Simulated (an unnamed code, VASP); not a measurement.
# Cross-check of NbC (Niobocarbide) between VASP and the unnamed code

Aim: how closely do two programs agree when they are given the same cell, functional and k mesh? The cell is a member of a volume series, scaled by 1.02 from a relaxed one, so a pressure remains.

Method: plane waves, with VASP 6.6.1 beside it; single point at PBE with D3(BJ), in the unnamed code.

**1. The structure**

It takes space group Fm-3m (No. 225, cubic). The conventional cell has a = 4.477 Å, b = 4.477 Å, c = 4.477 Å, α = 90.00°, β = 90.00°, γ = 90.00°. Nearest to Nb lie 6 C at 2.24 Å. Nearest to C lie 6 Nb at 2.24 Å. Farther neighbours are not listed.

Coordinates:

```
Nb C
1.0
     0.00000    2.23851    2.23851
     2.23851    0.00000    2.23851
     2.23851    2.23851    0.00000
Nb C
1 1
Direct
  0.00000 0.00000 0.00000
  0.50000 0.50000 0.50000
```

**2. VASP: single point, PBE with D3(BJ)**

With cell and atoms fixed, the geometry can't cause a difference; cores, projectors, grids and the points listed under the comparison can.

Lines of VASP's logs that name or quote its potential files are left out.

INCAR reads:

```
SYSTEM = NbC
PREC = Accurate
ENCUT = 520
EDIFF = 1E-06
NELM = 100
ISMEAR = 0
SIGMA = 0.05
LREAL = .FALSE.
ALGO = Normal
GGA = PE
IVDW = 12
NBANDS = 14
LASPH = .TRUE.
LORBIT = 11
LWAVE = .FALSE.
LCHARG = .FALSE.
KPAR = 2
ISIF = 2
```

POSCAR reads:

```
NbC
1.0
    0.0000000000      2.2385061886      2.2385061886
    2.2385061886      0.0000000000      2.2385061886
    2.2385061886      2.2385061886      0.0000000000
Nb C
1 1
Direct
    0.0000000000      0.0000000000      0.0000000000
    0.5000000000      0.5000000000      0.5000000000
```

KPOINTS reads:

```
Automatic mesh
0
Gamma
7 7 7
0 0 0
```

Potentials, in the order of the species: Nb_sv and C (PBE family, release 64).

On the command line:

```console
$ mpirun -np 2 vasp_std
```

Numbers of over 12 decimals in the logs are rounded to 6 here.

The program printed:

```text
[banner, memory and clock lines left out]
running    2 mpi-ranks, on    1 nodes
 distrk:  each k-point on    1 cores,    2 groups
 distr:  one band on    1 cores,    1 groups

 POSCAR found type information on POSCAR NbC
 POSCAR found :  2 types and       2 ions
 LDA part: xc-table for (Slater+PW92), standard interpolation
 POSCAR, INCAR and KPOINTS ok, starting setup
 FFT: planning ... GRIDC
 FFT: planning ... GRID_SOFT
 FFT: planning ... GRID
 WAVECAR not read
 entering main loop
       N       E                     dE             d eps       ncg     rms          rms(c)
DAV:   1     0.146817242134E+03    0.14682E+03   -0.89106E+03   560   0.120E+03
DAV:   2    -0.169078097607E+02   -0.16373E+03   -0.15541E+03   674   0.435E+02
DAV:   3    -0.238345417907E+02   -0.69267E+01   -0.67548E+01   820   0.764E+01
DAV:   4    -0.242817587330E+02   -0.44722E+00   -0.44646E+00   810   0.193E+01
DAV:   5    -0.243053831610E+02   -0.23624E-01   -0.23616E-01   836   0.311E+00    0.129E+01
DAV:   6    -0.206470292606E+02    0.36584E+01   -0.98965E+00   836   0.329E+01    0.354E+00
DAV:   7    -0.205488051310E+02    0.98224E-01   -0.54589E-01   744   0.815E+00    0.238E+00
DAV:   8    -0.205521331187E+02   -0.33280E-02   -0.17561E-01   886   0.439E+00    0.155E+00
DAV:   9    -0.205411507885E+02    0.10982E-01   -0.39253E-02   794   0.207E+00    0.354E-01
DAV:  10    -0.205416428843E+02   -0.49210E-03   -0.14723E-03   750   0.474E-01    0.383E-02
DAV:  11    -0.205416091236E+02    0.33761E-04   -0.12456E-04   714   0.900E-02    0.152E-02
DAV:  12    -0.205416082646E+02    0.85900E-06   -0.79764E-06   776   0.305E-02
   1 F= -.21515334E+02 E0= -.21514319E+02  d E =-.203090E-02
```

OUTCAR, selected parts (step 2):

```text
ion  position               nearest neighbor table
   1  0.000  0.000  0.000-   2 2.24   2 2.24   2 2.24   2 2.24   2 2.24   2 2.24
   2  0.500  0.500  0.500-   1 2.24   1 2.24   1 2.24   1 2.24   1 2.24   1 2.24

  LATTYP: Found a face centered cubic cell.
 ALAT       =     4.4770123772

 Subroutine GETGRP returns: Found 48 space group operations
 (whereof 48 operations were pure point group operations)

The static configuration has the point symmetry O_h .

 Found     20 irreducible k-points:

   k-points           NKPTS =     20   k-points in BZ     NKDIM =     20   number of bands    NBANDS=     14

   dimension x,y,z NGX =    24 NGY =   24 NGZ =   24
   dimension x,y,z NGXF=    48 NGYF=   48 NGZF=   48

   ENCUT  =  520.0 eV  38.22 Ry    6.18 a.u.   5.89  5.89  5.89*2*pi/ulx,y,z

   NELECT =      17.0000    total number of electrons

 k-points in reciprocal lattice and weights: Automatic mesh
   0.00000000  0.00000000  0.00000000       0.003
   0.14285714  0.00000000  0.00000000       0.023
   0.28571429  0.00000000  0.00000000       0.023
   0.42857143  0.00000000  0.00000000       0.023
   0.14285714  0.14285714  0.00000000       0.017
   0.28571429  0.14285714  0.00000000       0.070
   0.42857143  0.14285714  0.00000000       0.070
  -0.42857143  0.14285714  0.00000000       0.070
  -0.28571429  0.14285714  0.00000000       0.070
[...]
-0.42857143  0.42857143  0.14285714       0.070
  -0.28571429  0.42857143  0.14285714       0.070

 average (electrostatic) potential at core
       1 -77.0201       2 -42.3863

 E-fermi :  12.6151

 k-point     1 :       0.0000    0.0000    0.0000
  band No.  band energies     occupation
    ...
      7      11.1942      2.00000
      8      11.1942      2.00000
      9      12.3076      2.00000
     10      12.3076      2.00000
     11      12.3076      2.00000
     12      12.8420      0.00000
     13      12.8420      0.00000
     14      20.0768      0.00000

 k-point     2 :       0.1429    0.0000    0.0000
  band No.  band energies     occupation
    ...
      6       9.5816      2.00000
      7      10.0061      2.00000
      8      10.0061      2.00000
      9      11.8756      2.00000
     10      11.8756      2.00000
     11      13.0321      0.00000
     12      15.4610      0.00000
     13      15.4610      0.00000
     14      20.9096      0.00000

 k-point     3 :       0.2857    0.0000    0.0000
  band No.  band energies     occupation
    ...
      4     -19.0478      2.00000
      5       0.8750      2.00000
      6       7.3005      2.00000
      7       8.3752      2.00000
      8       8.3752      2.00000
      9      13.0731      0.00000
     10      13.0731      0.00000
     11      13.9322      0.00000
     12      18.5410      0.00000
     13      18.5410      0.00000
    ...

 Edisp (eV)   -0.97373

  Total      -0.85843    -0.85843    -0.85843    -0.00000    -0.00000     0.00000
  in kB     -61.30680   -61.30680   -61.30680    -0.00000    -0.00000     0.00000
  external pressure =      -61.31 kB  Pullay stress =        0.00 kB

  energy-cutoff  :      520.00
  volume of cell :       22.43
      direct lattice vectors                 reciprocal lattice vectors
     0.000000000  2.238506189  2.238506189    -0.223363242  0.223363242  0.223363242
     2.238506189  0.000000000  2.238506189     0.223363242 -0.223363242  0.223363242
     2.238506189  2.238506189  0.000000000     0.223363242  0.223363242 -0.223363242

 POSITION                                       TOTAL-FORCE (eV/Angst)
 -----------------------------------------------------------------------------------
      0.00000      0.00000      0.00000        -0.000000      0.000000     -0.000000
      2.23851      2.23851      2.23851         0.000000     -0.000000      0.000000
 -----------------------------------------------------------------------------------
    total drift:                                0.000000     -0.000000     -0.000000

  FREE ENERGIE OF THE ION-ELECTRON SYSTEM (eV)
  ---------------------------------------------------
  free  energy   TOTEN  =       -21.5153343386 eV

  energy  without entropy=      -21.5133034393  energy(sigma->0) =      -21.51431889

 total charge
# of ion       s       p       d       tot
------------------------------------------
    1        2.166   6.083   2.376  10.625
    2        0.878   1.538   0.000   2.415
--------------------------------------------------
tot          3.043   7.621   2.376  13.040

[... 3 further parts left out ...]
```

This run has no spin polarisation. Its electron count is odd, so without a moment it is a metal by construction. The scan keeps the cell's shape and the fractional positions fixed. Dispersion corrections of this kind ignore metallic screening and tend to overbind metals.

**3. The unnamed code: single point, PBE with D3(BJ)**

The unnamed code runs on its default PAW (the set named soft_2) files.

The same cell, functional, mesh and smearing now go to the unnamed code, which takes its cutoff from its data sets.

input.yaml reads:

```yaml
crystal:
  lattice:
    - [0.0, 2.2385061886, 2.2385061886]
    - [2.2385061886, 0.0, 2.2385061886]
    - [2.2385061886, 2.2385061886, 0.0]
  atoms:
    - { symbol: Nb, position: [0.0, 0.0, 0.0] }
    - { symbol: C, position: [0.5, 0.5, 0.5] }
hamiltonian:
  xc: pbe
  pseudopotentials: { kind: paw }
  dispersion: d3bj
kpoints:
  mp_grid: { grid: [7, 7, 7] }
scf:
  occupations: { method: gaussian, width: 0.05 }
  n_extra_bands: 4
output:
  forces: true
  stress: true
  eigenvalues: true
  write_density: true
  write_potential: true
  elf: true
  volumetric_format: npy
```

On the command line:

```console
$ dft run input.yaml --threads 2 --pin off --max-ram 4608MiB --backend cpu --events-out ev --progress --plain --runs-dir out
```

The program printed:

```text
scf.n_extra_bands = 4 over 9 filled bands (N_el = 17.0): the run solves 13 bands
Engine: dft, aarch64-unknown-linux-gnu
Pseudopotentials: kind: paw
Pseudopotential: Nb, paw, valence charge 13, recommended cutoff 420 eV (normal), Nb.paw
Pseudopotential: C, paw, valence charge 4, recommended cutoff 420 eV (normal), C.paw
Functional definition: PBE
  parameter kappa = 0.804
  parameter beta = 0.066725
  exchange = pbe_x(kappa = kappa, mu = beta*pi^2/3)
  correlation = pbe_c(beta = beta)
Crystal: 2 atoms, lattice volume = 22.434 Å³
Basis set: ecut = 420 eV, 411 PW (Γ), exchange–correlation on 48×48×48 points (8 copies of the dense FFT grid, shifted against one another)
Bands: 13, of which v1, the nominal top of the filled ones, is band 9 counted from 1 (8 counted from 0)
Symmetry: 48 space group operations
Space group: Fm-3m (ITA 225), of the structure as read, at distance tolerance 2.8e-5 Å
k-points: 20 of 343
Non-local potential: Nb, projectors of the file, l = 0: 3, l = 1: 2, l = 2: 2, l = 3: 1
Non-local potential: C, projectors of the file, l = 0: 2, l = 1: 2, l = 2: 1
PAW form: soft (Blöchl's): semilocal exchange-correlation on the pseudo side does not see the compensation charge
PAW one-centre angular grid: Nb, 590 points (default); XC on 64 Gauss nodes
PAW one-centre angular grid: C, 110 points (default); XC on 64 Gauss nodes
Initial density: superposition of atomic densities (neutral atoms: chi_scale 0, normalization atom), corrected by the library's trained network
Initial wavefunctions: pseudopotential atomic-orbital guess
Functional: x = pbe(κ = 0.804, μ = 0.219515), c = pbe(β = 0.066725)
SCF iter   1: F=—  HF=-4805.288820 eV  |F-HF|=—  |Δ(HF+E_count)|=         —  Δρ=6.30e-3  dr2=1.20e-2  ethr=1.77e-3  ⟨swp⟩=5.2  Hψ=1353  notcnv=0
preconditioner: auto → none  [insulator: Δε(μ)=0.107 eV  Ē_g=9.342 eV  σ=0.050 eV  W_gap=0.60  n_scr=8 (ndim 8)  ℏωp=23.5 eV  f_vac=0.000  D(μ)=1.56/eV (n_scr^D=14)  ε∞_Penn≈7.3]
SCF iter   2: F=—  HF=-4805.286396 eV  |F-HF|=—  |Δ(HF+E_count)|=   2.42e-3  Δρ=2.63e-3  dr2=2.03e-3  ethr=7.06e-5  ⟨swp⟩=1.2  Hψ=424  notcnv=0  defer=2
SCF iter   3: F=—  HF=-4805.285980 eV  |F-HF|=—  |Δ(HF+E_count)|=   4.16e-4  Δρ=2.26e-4  dr2=7.38e-6  ethr=1.19e-5  ⟨swp⟩=2.1  Hψ=314  notcnv=0  defer=2
SCF iter   4: F=—  HF=-4805.285978 eV  |F-HF|=—  |Δ(HF+E_count)|=   1.73e-6  Δρ=3.91e-5  dr2=2.12e-7  ethr=4.34e-8  ⟨swp⟩=2.4  Hψ=385  notcnv=0  defer=2
iter 5 did not close the SCF: its close was put off for the readings that it lacked (scf_convergence_deferred on its scf_iter line)
SCF iter   5: F=-4805.285978 eV  HF=-4805.285978 eV  |F-HF|=9.36e-9  |Δ(HF+E_count)|=   2.58e-8  Δρ=1.24e-5  dr2=1.23e-8  ethr=1.25e-9  ⟨swp⟩=2.2  Hψ=426  notcnv=0  defer=2
SCF iter   6: F=-4805.285978 eV  HF=-4805.285978 eV  |F-HF|=3.25e-10  |Δ(HF+E_count)|=   1.27e-8  Δρ=1.85e-6  dr2=5.13e-10  ethr=7.22e-11  ⟨swp⟩=6.2  Hψ=1397  notcnv=0
SCF 1 converged in 6 iterations: F = -4805.285978 eV  dr2 = 5.13e-10
  greatest PAW one-centre occupation: 0.998 electrons in one spin orbital (limit 2), on the Nb atom at site 0 (counted from 0), in its partial waves of l = 0
SCF converged after 6 iterations
Free energy (F): -4805.285978 eV
Harris-Foulkes:  -4805.285978 eV  (|F-HF|=3.25e-10)
Internal energy: -4805.283941 eV  (E = F + TS)
E sigma→0 (E₀):  -4805.284960 eV
Entropy (-TS):   -0.002037 eV (-1.019 meV/atom)
Fermi energy:    18.800377 eV
--- Per-component energies (eV) ---
  E_band       = -34.709361
  E_kinetic    = 484.368878
  E_local      = -703.491933  (includes V_loc(G=0)·N_el)
  E_nonlocal   = 143.663836
  E_hartree    = 213.893602
  E_xc         = -225.138340
  E_vxc        = -274.613659  (∫ρ·V_xc dr)
  E_paw        = -3171.294039  (= ΣΔE_a)
  E_vpaw       = -112.423933  (= ΣTr[D̂ρ^β])
  E_aug_tail   = 0.000013  (compensation charges beyond the density's cutoff)
  E_ewald      = -1546.311969
  E_disp       = -0.973990  (pairwise vdW)
  E_smearing   = -0.002037  (= −TS)
  E_closure    = 0.000000  (closes the sum)
  Σ components = -4805.285978   (vs F -4805.285978, Δ=0.00e0)
--- Forces (eV/Å), atoms counted from 1 ---
  atom   1  Nb    -0.00000000     0.00000000     0.00000000
  atom   2  C      0.00000000     0.00000000     0.00000000
  max |Σ_I F_I| component: 6.64e-30 eV/Å
--- Stress (GPa, compression-positive) ---
       -5.593559      -0.000000       0.000000
       -0.000000      -5.593559       0.000000
       -0.000000      -0.000000      -5.593559
  P = ⅓ Tr σ = -5.5936 GPa (-55.936 kbar)
--- Band table (eV; the first three rows and the last of 20) ---
  k-point 0: bands = [... 5 lower, 17.3792, 17.3792, 17.3792, 18.4903, 18.4903, 18.4903, 19.0292, 19.0292]
  k-point 1: bands = [... 5 lower, 15.7659, 16.1893, 16.1893, 18.0606, 18.0606, 19.2160, 21.6451, 21.6451]
  k-point 2: bands = [... 5 lower, 13.4869, 14.5565, 14.5565, 19.2580, 19.2580, 20.1183, 24.7233, 24.7233]
  k-point 19: bands = [... 5 lower, 13.5478, 14.3723, 14.6278, 19.5408, 20.5912, 21.9802, 24.1440, 24.3883]
```

Wall time 1 s (2 threads of Arm Neoverse N1, shared host); peak memory 0.26 GiB; 1.4 s of CPU time.

The run ends at a pressure of -5.59 GPa.

**4. Differences**

Known differences besides the PAW data sets themselves: the cutoff is 420 eV in the unnamed code and 520 eV in VASP. Total energies have different zeros and are not compared.

Compared:

```tsv
quantity	unnamed code	VASP	difference
pressure (GPa)	-5.59	-6.13	+0.54
```

The unnamed code's pressure holds a Pulay correction of 0.25 GPa; VASP's holds none.

**5. Summary of results**

```
difference in pressure (single point, PBE with D3(BJ), volume scaled by 1.02) : 0.54 GPa
```

In words: The difference in pressure is 0.54 GPa (single point, PBE with D3(BJ)), within the 1 GPa picked in this series as the mark of a large difference. How closely two codes agree says nothing of how well the functional describes the real material.

[Lines on the potential files, build, host, timing and source positions are cut from VASP's logs without a mark.]

[Logs are printed without paths, hosts, clocks, repeated set-up lines and the standing remarks that a program may print on its own settings, such as how far it seeks lower states.]

[Hosts, paths, dates, database ids (printed as entryN), source tags and the programs' standing remarks are cut or masked in the printed files.]
